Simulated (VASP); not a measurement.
# NbB2 (P6/mmm) in VASP: single point with r2SCAN

Aim: the single point of NbB2 with r2SCAN.

Everything below comes from runs of VASP 6.6.1. Logs are shortened: lines on timing, memory, paths and dates and some standing lists are left out, and cuts for length are marked.

**1. The cell of the first run**

Symmetry: P6/mmm, No. 191, hexagonal system. Conventional cell: a = 3.086 Å, b = 3.086 Å, c = 3.306 Å, α = 90.00°, β = 90.00°, γ = 120.00°. Nb (site symmetry 6/mmm) has 12 B at 2.43 Å and 8 Nb at 3.09 to 3.31 Å within 3.4 Å. Within 2.5 Å of B (site symmetry -6m2) lie 3 B at 1.78 Å and 6 Nb at 2.43 Å.

**2. Single point, r2SCAN**

POSCAR reads:

```
NbB2
1.0
    6.1719995426      0.0000000000      0.0000000000
   -3.0859997713      5.3451083961      0.0000000000
    0.0000000000      0.0000000000      3.3060000000
Nb B
4 8
Direct
    0.0000000000      0.0000000000      0.0000000000
    0.0000000000      0.5000000000      0.0000000000
    0.5000000000      0.0000000000      0.0000000000
    0.5000000000      0.5000000000      0.0000000000
    0.1666666667      0.3333333333      0.5000000000
    0.3333333333      0.1666666667      0.5000000000
    0.1666666667      0.8333333333      0.5000000000
    0.3333333333      0.6666666667      0.5000000000
    0.6666666667      0.3333333333      0.5000000000
    0.8333333333      0.1666666667      0.5000000000
    0.6666666667      0.8333333333      0.5000000000
    0.8333333333      0.6666666667      0.5000000000
```

INCAR.step1 reads:

```
SYSTEM = NbB2
PREC = Accurate
ENCUT = 550
ISMEAR = 0
SIGMA = 0.1
LREAL = .FALSE.
LASPH = .TRUE.
NELM = 120
NBANDS = 50
GGA = PE
ALGO = Normal
EDIFF = 1E-5
LWAVE = .TRUE.
LCHARG = .FALSE.
GGA_COMPAT = .FALSE.
```

INCAR.step2 reads:

```
SYSTEM = NbB2
PREC = Accurate
ENCUT = 550
EDIFF = 1E-6
ISMEAR = 0
SIGMA = 0.1
LREAL = .FALSE.
LASPH = .TRUE.
NELM = 120
ALGO = Normal
ISIF = 2
LWAVE = .FALSE.
LCHARG = .FALSE.
METAGGA = R2SCAN
LMIXTAU = .TRUE.
NBANDS = 50
ISTART = 1
GGA_COMPAT = .FALSE.
```

KPOINTS reads:

```
Automatic mesh
0
G
  2 2 3
  0 0 0
```

Potentials or basis: VASP PAW PBE potentials, release 64 (Nb_sv, B).

Command:

```sh
$ cat potpaw_PBE.64/Nb_sv/POTCAR potpaw_PBE.64/B/POTCAR > POTCAR
$ cp INCAR.step1 INCAR
$ mpirun -np 1 vasp_std > vasp.out
$ cp INCAR.step2 INCAR
$ mpirun -np 1 vasp_std > vasp.out
```

OUTCAR:

```text
SYSTEM = NbB2
   PREC = Accurate
   ENCUT = 550
   EDIFF = 1E-6
   ISMEAR = 0
   LREAL = .FALSE.
   LASPH = .TRUE.
   NELM = 120
   ISIF = 2
   METAGGA = R2SCAN
   ISTART = 1

 ion  position               nearest neighbor table
   1  0.000  0.000  0.000-   6 2.43  11 2.43   6 2.43  11 2.43   5 2.43   5 2.43  12 2.43  12 2.43
                             7 2.43  10 2.43   7 2.43  10 2.43
   2  0.000  0.500  0.000-   8 2.43   9 2.43   8 2.43   9 2.43   7 2.43   7 2.43  10 2.43  10 2.43
                            12 2.43   5 2.43   5 2.43  12 2.43
   3  0.500  0.000  0.000-   7 2.43  10 2.43   7 2.43  10 2.43   9 2.43   8 2.43   9 2.43   8 2.43
                            11 2.43   6 2.43   6 2.43  11 2.43
   4  0.500  0.500  0.000-   5 2.43  12 2.43   5 2.43  12 2.43  11 2.43   6 2.43  11 2.43   6 2.43
                             8 2.43   9 2.43   8 2.43   9 2.43
   5  0.167  0.333  0.500-   6 1.78  10 1.78   8 1.78   4 2.43   4 2.43   1 2.43   1 2.43   2 2.43
                             2 2.43
   6  0.333  0.167  0.500-   5 1.78   9 1.78   7 1.78   1 2.43   1 2.43   4 2.43   4 2.43   3 2.43
                             3 2.43
   7  0.167  0.833  0.500-   8 1.78  12 1.78   6 1.78   3 2.43   3 2.43   2 2.43   2 2.43   1 2.43
                             1 2.43
   8  0.333  0.667  0.500-   7 1.78  11 1.78   5 1.78   2 2.43   2 2.43   3 2.43   3 2.43   4 2.43
                             4 2.43
   9  0.667  0.333  0.500-  10 1.78   6 1.78  12 1.78   2 2.43   2 2.43   3 2.43   3 2.43   4 2.43
                             4 2.43
  10  0.833  0.167  0.500-   9 1.78   5 1.78  11 1.78   3 2.43   3 2.43   2 2.43   2 2.43   1 2.43
                             1 2.43
  11  0.667  0.833  0.500-  12 1.78   8 1.78  10 1.78   1 2.43   1 2.43   4 2.43   4 2.43   3 2.43
                             3 2.43
[... 7 lines left out ...]
  Lattice vectors:

 A1 = (   6.1719995426,   0.0000000000,   0.0000000000)
 A2 = (  -3.0859997713,   5.3451083961,   0.0000000000)
 A3 = (   0.0000000000,   0.0000000000,   3.3060000000)

Analysis of symmetry for initial positions (statically):
=====================================================================
 Subroutine PRICEL returns following result:

  LATTYP: Found a hexagonal cell.
 ALAT       =     3.0859997713
 C/A-ratio  =     1.0712897748

  Lattice vectors:

 A1 = (   3.0859997713,   0.0000000000,   0.0000000000)
 A2 = (  -1.5429998857,   2.6725541980,   0.0000000000)
 A3 = (   0.0000000000,   0.0000000000,   3.3060000000)

   4 primitive cells build up your supercell.

 Routine SETGRP: Setting up the symmetry group for a
 hexagonal supercell.

 Subroutine GETGRP returns: Found 24 space group operations
 (whereof 24 operations were pure point group operations)
 out of a pool of 24 trial point group operations.

The static configuration has the point symmetry D_6h.

Analysis of symmetry for dynamics (positions and initial velocities):
=====================================================================
 Subroutine PRICEL returns following result:

  LATTYP: Found a hexagonal cell.
 ALAT       =     3.0859997713
 C/A-ratio  =     1.0712897748

  Lattice vectors:

 A1 = (   3.0859997713,   0.0000000000,   0.0000000000)
 A2 = (  -1.5429998857,   2.6725541980,   0.0000000000)
 A3 = (   0.0000000000,   0.0000000000,   3.3060000000)

   4 primitive cells build up your supercell.

 Routine SETGRP: Setting up the symmetry group for a
 hexagonal supercell.

 Subroutine GETGRP returns: Found 24 space group operations
 (whereof 24 operations were pure point group operations)
 out of a pool of 24 trial point group operations.

The dynamic configuration has the point symmetry D_6h.

 Subroutine INISYM returns: Found 24 space group operations
 (whereof 24 operations are pure point group operations),
 and found     4 'primitive' translations

----------------------------------------------------------------------------------------

                                     Primitive cell

  volume of cell :      27.2662

  direct lattice vectors                    reciprocal lattice vectors
     3.085999771  0.000000000  0.000000000     0.324044094  0.187086945  0.000000000
    -1.542999886  2.672554198  0.000000000     0.000000000  0.374173890  0.000000000
     0.000000000  0.000000000  3.306000000     0.000000000  0.000000000  0.302480339

  length of vectors
     3.085999771  3.085999771  3.306000000     0.374173890  0.374173890  0.302480339

  position of ions in fractional coordinates (direct lattice)
     0.000000000  0.000000000  0.000000000
     0.333333333  0.666666667  0.500000000
     0.666666667  0.333333333  0.500000000

  ion indices of the primitive-cell ions
   primitive index   ion index
                 1           1
                 2           7
                 3          10

----------------------------------------------------------------------------------------

 KPOINTS: Automatic mesh

Automatic generation of k-mesh.
 Grid dimensions read from file:
 generate k-points for:    2    2    3

 Generating k-lattice:

  Cartesian coordinates                     Fractional coordinates (reciprocal lattice)
     0.081011024  0.046771736  0.000000000     0.500000000  0.000000000  0.000000000
     0.000000000  0.093543472  0.000000000     0.000000000  0.500000000  0.000000000
     0.000000000  0.000000000  0.100826780     0.000000000  0.000000000  0.333333333

  Length of vectors
     0.093543472  0.093543472  0.100826780

  Shift w.r.t. Gamma in fractional coordinates (k-lattice)
     0.000000000  0.000000000  0.000000000

 Subroutine IBZKPT returns following result:
 ===========================================

 Found      4 irreducible k-points:

 Following reciprocal coordinates:
            Coordinates               Weight
  0.000000  0.000000  0.000000      1.000000
  0.500000  0.000000  0.000000      3.000000
  0.000000  0.000000  0.333333      2.000000
  0.500000  0.000000  0.333333      6.000000
   k-points           NKPTS =      4   k-points in BZ     NKDIM =      4   number of bands    NBANDS=     50
   number of dos      NEDOS =    301   number of ions     NIONS =     12
   total plane-waves  NPLWV =  64512
   dimension x,y,z NGX =    48 NGY =   48 NGZ =   28
   dimension x,y,z NGXF=    96 NGYF=   96 NGZF=   56
   ions per type =               4   8
   NGX,Y,Z   is equivalent  to a cutoff of  12.93, 12.93, 14.08 a.u.
   NGXF,Y,Z  is equivalent  to a cutoff of  25.86, 25.86, 28.16 a.u.
 SYSTEM =  NbB2
   PREC   = accura    normal or accurate (medium, high low for compatibility)
   ISTART =      1    job   : 0-new  1-cont  2-samecut
   ICHARG =      0    charge: 1-file 2-atom 10-const
   ISPIN  =      1    spin polarized calculation?
   LNONCOLLINEAR =      F non collinear calculations
   LSORBIT =      F    spin-orbit coupling
   LASPH  =      T    aspherical Exc in radial PAW
   ENCUT  =  550.0 eV  40.42 Ry    6.36 a.u.  11.80 11.80  6.32*2*pi/ulx,y,z
   NELM   =    120;   NELMIN=  2; NELMDL=  0     # of ELM steps
   EDIFF  = 0.1E-05   stopping-criterion for ELM
   LREAL  =      F    real-space projection
   EDIFFG = 0.1E-04   stopping-criterion for IOM
   NSW    =      0    number of steps for IOM
   IBRION =     -1    ionic relax: 0-MD 1-quasi-New 2-CG
   NFREE  =      0    steps in history (QN), initial steepest desc. (CG)
   ISIF   =      2    stress and relaxation
   ISYM   =      2    0-nonsym 1-usesym 2-fastsym
   POTIM  = 0.5000    time-step for ionic-motion
   TEBEG  =    0.0;   TEEND  =   0.0 temperature during run
   PSTRESS=    0.0 pullay stress
   NELECT =      76.0000    total number of electrons
   NUPDOWN=      -1.0000    fix difference up-down
   EMIN   =  10.00;   EMAX   =-10.00  energy-range for DOS
   EFERMI =   0.00;   METHOD = LEGACY
   ISMEAR =     0;   SIGMA  =   0.10  broadening in eV -4-tet -1-fermi 0-gaus
   EFERMI_NEDOS =   21; number of points for ismear=-14 and -15
   IALGO  =     38    algorithm
   IMIX   =      4    mixing-type and parameters
     AMIX     =   0.40;   BMIX     =  1.00
     AMIX_MAG =   1.60;   BMIX_MAG =  1.00
  volume/ion in A,a.u.               =       9.09        61.33
  Fermi-wavevector in a.u.,A,eV,Ry     =   1.451391  2.742730 28.661141  2.106534
  Thomas-Fermi vector in A             =   2.568893
   LORBIT       =      0    0 simple, 1 ext, 2 COOP (PROOUT), +10 PAW based schemes
   METAGGA = R2SCAN    functional components
   LHFCALC =     F    Hartree Fock is set to
   AEXX    =    0.0000 exact exchange contribution
   IVDW    =     0    specifies the selected vdW correction
   LEPSILON=     F    determine dielectric tensor
   LRPA    =     F    only Hartree local field effects (RPA)
 non-spin polarized calculation
 Gauss-broadening in eV      SIGMA  =   0.10
  energy-cutoff  :      550.00
  volume of cell :      109.06
 maximum number of plane-waves:      3223
 NGX is ok and might be reduce to    48
   NGX = 23   NGY = 23   NGZ = 13

 number of electron      76.0000009 magnetization

 Free energy of the ion-electron system (eV)
  ---------------------------------------------------
  ext. energy  EPLUGINS =         0.00000000
  ---------------------------------------------------
  free energy    TOTEN  =      -166.33411804 eV

  energy without entropy =     -166.23637902  energy(sigma->0) =     -166.28524853

 E-fermi :  12.9891     XC(G=0): -14.2490

 val. band max:       12.5241782951   @ k =   0.0000   0.0000   0.3333
 cond. band min:      12.9982208219   @ k =   0.5000   0.0000   0.3333
 fundamental gap:      0.4740425268
 Fermi energy:        12.9890560474

 k-point     1 :       0.0000    0.0000    0.0000
  band No.  band energies     occupation
      1     -44.8053      2.00000
      2     -44.7018      2.00000
      3     -44.7018      2.00000
      4     -44.7018      2.00000
      5     -20.6153      2.00000
      6     -20.6153      2.00000
[... 201 lines left out ...]
     49      16.4868      0.00000
     50      16.4868      0.00000

------------------------ aborting loop because EDIFF is reached ----------------------------------------

  FORCE on cell =-STRESS in cart. coord.  units (eV):
  Direction    XX          YY          ZZ          XY          YZ          ZX
  --------------------------------------------------------------------------------------
  -------------------------------------------------------------------------------------
  Total        4.0420916      4.0420916      4.7932617      0.0000000     -0.0000000      0.0000000
  in kB       59.3788083     59.3788083     70.4135874      0.0000000     -0.0000000      0.0000000
  external PRESSURE =      63.0570680 kB  Pullay stress =       0.0000000 kB

 VOLUME and BASIS-vectors are now :
 -----------------------------------------------------------------------------
  energy-cutoff  :      550.00
  volume of cell :      109.06
      direct lattice vectors                 reciprocal lattice vectors
     6.171999543  0.000000000  0.000000000     0.162022047  0.093543472  0.000000000
    -3.085999771  5.345108396  0.000000000     0.000000000  0.187086945  0.000000000
     0.000000000  0.000000000  3.306000000     0.000000000  0.000000000  0.302480339

 POSITION                                       TOTAL-FORCE (eV/Angst)
 -----------------------------------------------------------------------------------
      0.00000      0.00000      0.00000        -0.000000     -0.000000     -0.000000
     -1.54300      2.67255      0.00000        -0.000000     -0.000000     -0.000000
      3.08600      0.00000      0.00000        -0.000000     -0.000000      0.000000
      1.54300      2.67255      0.00000        -0.000000     -0.000000      0.000000
      0.00000      1.78170      1.65300         0.000000      0.000000     -0.000000
      1.54300      0.89085      1.65300        -0.000000     -0.000000     -0.000000
     -1.54300      4.45426      1.65300        -0.000000      0.000000     -0.000000
     -0.00000      3.56341      1.65300        -0.000000     -0.000000     -0.000000
      3.08600      1.78170      1.65300         0.000000      0.000000     -0.000000
      4.62900      0.89085      1.65300        -0.000000     -0.000000     -0.000000
      1.54300      4.45426      1.65300         0.000000      0.000000     -0.000000
      3.08600      3.56341      1.65300        -0.000000     -0.000000     -0.000000
 -----------------------------------------------------------------------------------
    total drift:                               -0.000000      0.000000      0.000000

  FREE ENERGIE OF THE ION-ELECTRON SYSTEM (eV)
  ---------------------------------------------------
  free  energy   TOTEN  =      -166.3341180440 eV

  energy  without entropy=     -166.2363790178  energy(sigma->0) =     -166.28524853
```

It took 3.5 min on 1 thread of Intel Xeon Platinum 8259CL at 2.50GHz (Skylake/Cascade Lake), shared host; peak memory 0.26 GiB.

What came out:

```
Free energy            : -166.3341 eV
Pressure               : 6.3 GPa
Band gap on the k mesh : zero (bands 38 and 39 overlap by 0.76 eV)
```

Caveat: the k points lie up to 0.63 Å⁻¹ apart, too coarse for converged energies and pressures of a metal; the PAW data sets were made with another functional, which shifts forces and pressure a little.

The gap in the log of VASP goes by the Fermi energy; the results here count the filled bands.